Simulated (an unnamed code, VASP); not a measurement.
# Ca3SnO: VASP beside the unnamed code

Aim: how closely do two programs agree when they are given the same cell, functional and k mesh? The cell is taken from a series of runs on this material, whose earlier steps may have relaxed, scaled, displaced or heated it; both programs get it as it stands.

Program: the unnamed code. Level of theory: plane waves, with VASP 6.6.1 beside it; PBEsol. Results are calculated unless marked as measured.

## 1. The starting structure

The structure is cubic, space group Pm-3m (No. 221). Conventional cell: a = 4.774 Å, b = 4.774 Å, c = 4.774 Å, α = 90.00°, β = 90.00°, γ = 90.00°. Nearest to Ca lie 2 O at 2.39 Å. Nearest to Sn lie 12 Ca at 3.38 Å. O has 6 Ca at 2.39 Å nearest. Farther neighbours and most contacts between anions are not listed.

## 2. VASP: relaxation of cell and atoms, PBEsol

The relaxed volume is the usual yardstick between codes: in a stiff, nearly cubic crystal its relative difference is about their pressure difference at one cell divided by the bulk modulus.

Lines of VASP's logs that name or quote its potential files are left out.

Contents of INCAR:

```
SYSTEM = Ca3SnO
PREC = Accurate
ENCUT = 600
EDIFF = 1E-07
NELM = 120
ISMEAR = 1
SIGMA = 0.2
LREAL = .FALSE.
ALGO = Normal
GGA = PS
NBANDS = 31
LORBIT = 11
LWAVE = .FALSE.
LCHARG = .FALSE.
ISIF = 3
IBRION = 2
NSW = 80
EDIFFG = -0.005
LASPH = .TRUE.
GGA_COMPAT = .FALSE.
NELMIN = 4
KPAR = 2
```

Contents of POSCAR:

```
Ca3SnO
1.0
    4.7741410000      0.0000000000      0.0000000000
    0.0000000000      4.7741410000      0.0000000000
    0.0000000000      0.0000000000      4.7741410000
Ca Sn O
3 1 1
Direct
    0.0000000000      0.4999998953      0.4999998953
    0.4999998953      0.0000000000      0.4999998953
    0.4999998953      0.4999998953      0.0000000000
    0.0000000000      0.0000000000      0.0000000000
    0.4999998953      0.4999998953      0.4999998953
```

Contents of KPOINTS:

```
Automatic mesh
0
Gamma
8 8 8
0 0 0
```

The projector-augmented-wave data sets are Ca_sv, Sn_d and O (PBE family, release 64).

Launch:

```bash
> mpirun -np 2 vasp_std
```

Numbers of over 12 decimals in the logs are rounded to 6 here.

The log of the run:

```text
[banner, memory and clock lines left out]
running    2 mpi-ranks, on    1 nodes
 distrk:  each k-point on    1 cores,    2 groups
 distr:  one band on    1 cores,    1 groups

 POSCAR found type information on POSCAR CaSnO
 POSCAR found :  3 types and       5 ions
|                                                                             |
|               ----> ADVICE to this user running VASP <----                  |
|                                                                             |
|     You enforced a specific xc type in the INCAR file but a different       |
|     [... a line on the potential file left out ...]
|     I HOPE YOU KNOW WHAT YOU ARE DOING!                                     |
|                                                                             |

 LDA part: xc-table for (Slater+PW92), standard interpolation
 POSCAR, INCAR and KPOINTS ok, starting setup
 FFT: planning ... GRIDC
 FFT: planning ... GRID_SOFT
 FFT: planning ... GRID
 WAVECAR not read
 entering main loop
       N       E                     dE             d eps       ncg     rms          rms(c)
DAV:   1     0.616427805736E+03    0.61643E+03   -0.26596E+04  2184   0.204E+03
DAV:   2     0.479474972745E+02   -0.56848E+03   -0.55488E+03  2184   0.583E+02
DAV:   3    -0.217123963897E+02   -0.69660E+02   -0.68606E+02  3321   0.172E+02
DAV:   4    -0.261207444851E+02   -0.44083E+01   -0.43813E+01  3088   0.402E+01
DAV:   5    -0.264140262189E+02   -0.29328E+00   -0.29284E+00  3824   0.854E+00    0.996E+00
DAV:   6    -0.244313444177E+02    0.19827E+01   -0.12055E+01  2951   0.154E+01    0.481E+00
DAV:   7    -0.243794624481E+02    0.51882E-01   -0.12517E+00  2762   0.569E+00    0.257E+00
DAV:   8    -0.243396651783E+02    0.39797E-01   -0.21097E-01  2676   0.302E+00    0.538E-01
DAV:   9    -0.243357097287E+02    0.39554E-02   -0.56245E-02  3426   0.103E+00    0.218E-01
DAV:  10    -0.243361196936E+02   -0.40996E-03   -0.80863E-03  2850   0.444E-01    0.588E-02
DAV:  11    -0.243363063250E+02   -0.18663E-03   -0.93112E-04  2846   0.163E-01    0.709E-02
DAV:  12    -0.243362075302E+02    0.98795E-04   -0.46737E-04  2795   0.835E-02    0.106E-02
DAV:  13    -0.243362099835E+02   -0.24534E-05   -0.31744E-05  2923   0.288E-02    0.325E-03
DAV:  14    -0.243362103421E+02   -0.35855E-06   -0.35975E-06  3039   0.801E-03    0.198E-03
DAV:  15    -0.243362101469E+02    0.19523E-06   -0.31172E-07  2394   0.288E-03    0.109E-03
DAV:  16    -0.243362100598E+02    0.87073E-07   -0.13002E-07  1960   0.170E-03
   1 F= -.24336210E+02 E0= -.24336367E+02  d E =-.243362E+02
 curvature:   0.00 expect dE= 0.000E+00 dE for cont linesearch  0.000E+00
 trial: gam= 0.00000 g(F)=  0.000E+00 g(S)=  0.639E-03 ort = 0.000E+00 (trialstep = 0.100E+01)
 search vector abs. value=  0.639E-03
 bond charge predicted
       N       E                     dE             d eps       ncg     rms          rms(c)
DAV:   1    -0.243434790522E+02   -0.72689E-02   -0.19288E-01  2457   0.427E+00    0.487E-01
DAV:   2    -0.243381065571E+02    0.53725E-02   -0.18787E-02  3072   0.113E+00    0.254E-01
DAV:   3    -0.243364971953E+02    0.16094E-02   -0.43586E-03  3401   0.580E-01    0.619E-02
DAV:   4    -0.243364636921E+02    0.33503E-04   -0.11639E-03  3468   0.175E-01    0.363E-02
DAV:   5    -0.243364675861E+02   -0.38939E-05   -0.60565E-05  2997   0.469E-02    0.271E-02
DAV:   6    -0.243364769038E+02   -0.93178E-05   -0.33568E-05  3789   0.304E-02    0.129E-02
DAV:   7    -0.243364734772E+02    0.34266E-05   -0.15276E-05  3461   0.255E-02    0.183E-03
DAV:   8    -0.243364738856E+02   -0.40834E-06   -0.11415E-06  2372   0.637E-03    0.125E-03
DAV:   9    -0.243364734338E+02    0.45176E-06   -0.10182E-07  1733   0.264E-03    0.465E-04
DAV:  10    -0.243364735087E+02   -0.74915E-07   -0.26389E-08  1498   0.146E-03
   2 F= -.24336474E+02 E0= -.24336631E+02  d E =-.263449E-03
 trial-energy change:   -0.000263  1 .order   -0.000259   -0.000639    0.000121
 step:   0.8455(harm=  0.8408)  dis= 0.00000  next Energy=   -24.336483 (dE=-0.273E-03)
 bond charge predicted
       N       E                     dE             d eps       ncg     rms          rms(c)
DAV:   1    -0.243366486679E+02   -0.17523E-03   -0.45842E-03  2450   0.656E-01    0.753E-02
DAV:   2    -0.243365174554E+02    0.13121E-03   -0.44617E-04  3040   0.174E-01    0.390E-02
DAV:   3    -0.243364781268E+02    0.39329E-04   -0.10296E-04  3378   0.898E-02    0.933E-03
DAV:   4    -0.243364782659E+02   -0.13910E-06   -0.26636E-05  3454   0.263E-02    0.544E-03
DAV:   5    -0.243364789636E+02   -0.69767E-06   -0.13644E-06  2787   0.708E-03    0.405E-03
DAV:   6    -0.243364808535E+02   -0.18899E-05   -0.79030E-07  2877   0.471E-03    0.190E-03
DAV:   7    -0.243364819893E+02   -0.11358E-05   -0.36902E-07  2257   0.463E-03    0.333E-04
DAV:   8    -0.243364819003E+02    0.88963E-07   -0.51896E-08  1379   0.209E-03
   3 F= -.24336482E+02 E0= -.24336640E+02  d E =-.271841E-03
 curvature:  -0.42 expect dE=-0.154E-07 dE for cont linesearch -0.154E-07
 trial: gam=-0.00751 g(F)=  0.521E-48 g(S)=  0.366E-07 ort = 0.484E-05 (trialstep = 0.969E+00)
 search vector abs. value=  0.102E-09
 reached required accuracy - stopping structural energy minimisation
```

Hardware: 2 MPI ranks of Intel Xeon 6975P-C (Granite Rapids), shared host.

OUTCAR, selected parts (step 2):

```text
ion  position               nearest neighbor table
   1  0.000  0.500  0.500-   5 2.39   5 2.39   4 3.38   4 3.38   4 3.38   4 3.38
   2  0.500  0.000  0.500-   5 2.39   5 2.39   4 3.38   4 3.38   4 3.38   4 3.38
   3  0.500  0.500  0.000-   5 2.39   5 2.39   4 3.38   4 3.38   4 3.38   4 3.38
   4  0.000  0.000  0.000-   1 3.38   2 3.38   3 3.38   1 3.38   2 3.38   1 3.38   3 3.38   2 3.38
                             3 3.38   1 3.38   2 3.38   3 3.38
   5  0.500  0.500  0.500-   1 2.39   2 2.39   3 2.39   1 2.39   2 2.39   3 2.39

  LATTYP: Found a simple cubic cell.
 ALAT       =     4.7741410000

 Subroutine GETGRP returns: Found 48 space group operations
 (whereof 48 operations were pure point group operations)

The static configuration has the point symmetry O_h .

 Found     35 irreducible k-points:

   k-points           NKPTS =     35   k-points in BZ     NKDIM =     35   number of bands    NBANDS=     31

   dimension x,y,z NGX =    40 NGY =   40 NGZ =   40
   dimension x,y,z NGXF=    80 NGYF=   80 NGZF=   80

   ENCUT  =  600.0 eV  44.10 Ry    6.64 a.u.   9.54  9.54  9.54*2*pi/ulx,y,z

   NELECT =      50.0000    total number of electrons

 k-points in reciprocal lattice and weights: Automatic mesh
   0.00000000  0.00000000  0.00000000       0.002
   0.12500000  0.00000000  0.00000000       0.012
   0.25000000  0.00000000  0.00000000       0.012
   0.37500000  0.00000000  0.00000000       0.012
   0.50000000  0.00000000  0.00000000       0.006
   0.12500000  0.12500000  0.00000000       0.023
   0.25000000  0.12500000  0.00000000       0.047
   0.37500000  0.12500000  0.00000000       0.047
   0.50000000  0.12500000  0.00000000       0.023
[...]
0.50000000  0.50000000  0.37500000       0.012
   0.50000000  0.50000000  0.50000000       0.002

 average (electrostatic) potential at core
       1 -44.5018       2 -44.5018       3 -44.5018       4-100.5790       5 -70.7454

 E-fermi :   5.2251

 k-point     1 :       0.0000    0.0000    0.0000
  band No.  band energies     occupation
    ...
     20       1.1125      2.00000
     21       1.1125      2.00000
     22       1.1125      2.00000
     23       5.1729      1.42533
     24       5.1729      1.42533
     25       5.3594      0.10093
     26       5.3594      0.10093
     27       5.3594      0.10093
     28       5.9714     -0.00000
     29       5.9714     -0.00000
    ...

 k-point     2 :       0.1250    0.0000    0.0000
  band No.  band energies     occupation
    ...
     21       1.0953      2.00000
     22       1.0953      2.00000
     23       4.2145      2.00000
     24       5.0529      2.00801
     25       5.0529      2.00801
     26       5.2912      0.47311
     27       5.9347     -0.00001
     28       6.0236     -0.00000
     29       6.3908     -0.00000
     30       6.3908     -0.00000
    ...

 k-point     3 :       0.2500    0.0000    0.0000
  band No.  band energies     occupation
    ...
     21       1.0545      2.00000
     22       1.0545      2.00000
     23       3.1308      2.00000
     24       4.6859      2.00092
     25       4.6859      2.00092
     26       5.6206     -0.01718
     27       6.1665     -0.00000
     28       6.4494     -0.00000
     29       7.0856     -0.00000
     30       7.0856     -0.00000
    ...

  Total        0.0011248      0.0011248      0.0011248     -0.0000000     -0.0000000     -0.0000000
  in kB        0.0165011      0.0165011      0.0165011     -0.0000000     -0.0000000     -0.0000000
  external PRESSURE =       0.0165011 kB  Pullay stress =       0.0000000 kB

  energy-cutoff  :      600.00
  volume of cell :      109.21
      direct lattice vectors                 reciprocal lattice vectors
     4.779926363  0.000000000  0.000000000     0.209208244 -0.000000000  0.000000000
     0.000000000  4.779926363 -0.000000000    -0.000000000  0.209208244 -0.000000000
     0.000000000  0.000000000  4.779926363    -0.000000000  0.000000000  0.209208244

 POSITION                                       TOTAL-FORCE (eV/Angst)
 -----------------------------------------------------------------------------------
      0.00000      2.38996      2.38996         0.000000      0.000000      0.000000
      2.38996      0.00000      2.38996        -0.000000      0.000000      0.000000
      2.38996      2.38996     -0.00000         0.000000     -0.000000      0.000000
      0.00000      0.00000      0.00000        -0.000000     -0.000000      0.000000
      2.38996      2.38996      2.38996         0.000000      0.000000      0.000000
 -----------------------------------------------------------------------------------
    total drift:                                0.001468      0.001468      0.001468

  FREE ENERGIE OF THE ION-ELECTRON SYSTEM (eV)
  ---------------------------------------------------
  free  energy   TOTEN  =       -24.3364819003 eV

  energy  without entropy=      -24.3369550108  energy(sigma->0) =      -24.33663960

 reached required accuracy - stopping structural energy minimisation

 total charge
# of ion       s       p       d       tot
------------------------------------------
    1        2.049   5.855   0.288   8.193
    2        2.049   5.855   0.288   8.193
    3        2.049   5.855   0.288   8.193
    4        1.114   1.372   9.916  12.402
    5        1.545   3.427   0.000   4.972
--------------------------------------------------
tot          8.808  22.365  10.780  41.953

[... 3 further parts left out ...]
```

[end of part 1 of 2]

[Lines on the potential files, build, host, timing and source positions are cut from VASP's logs without a mark.]

[Logs are printed without paths, hosts, clocks, repeated set-up lines and the standing remarks that a program may print on its own settings, such as how far it seeks lower states.]

[Hosts, paths, dates, database ids (printed as entryN), source tags and the programs' standing remarks are cut or masked in the printed files.]

[VASP runs that did not converge can be left out without a line of their own.]
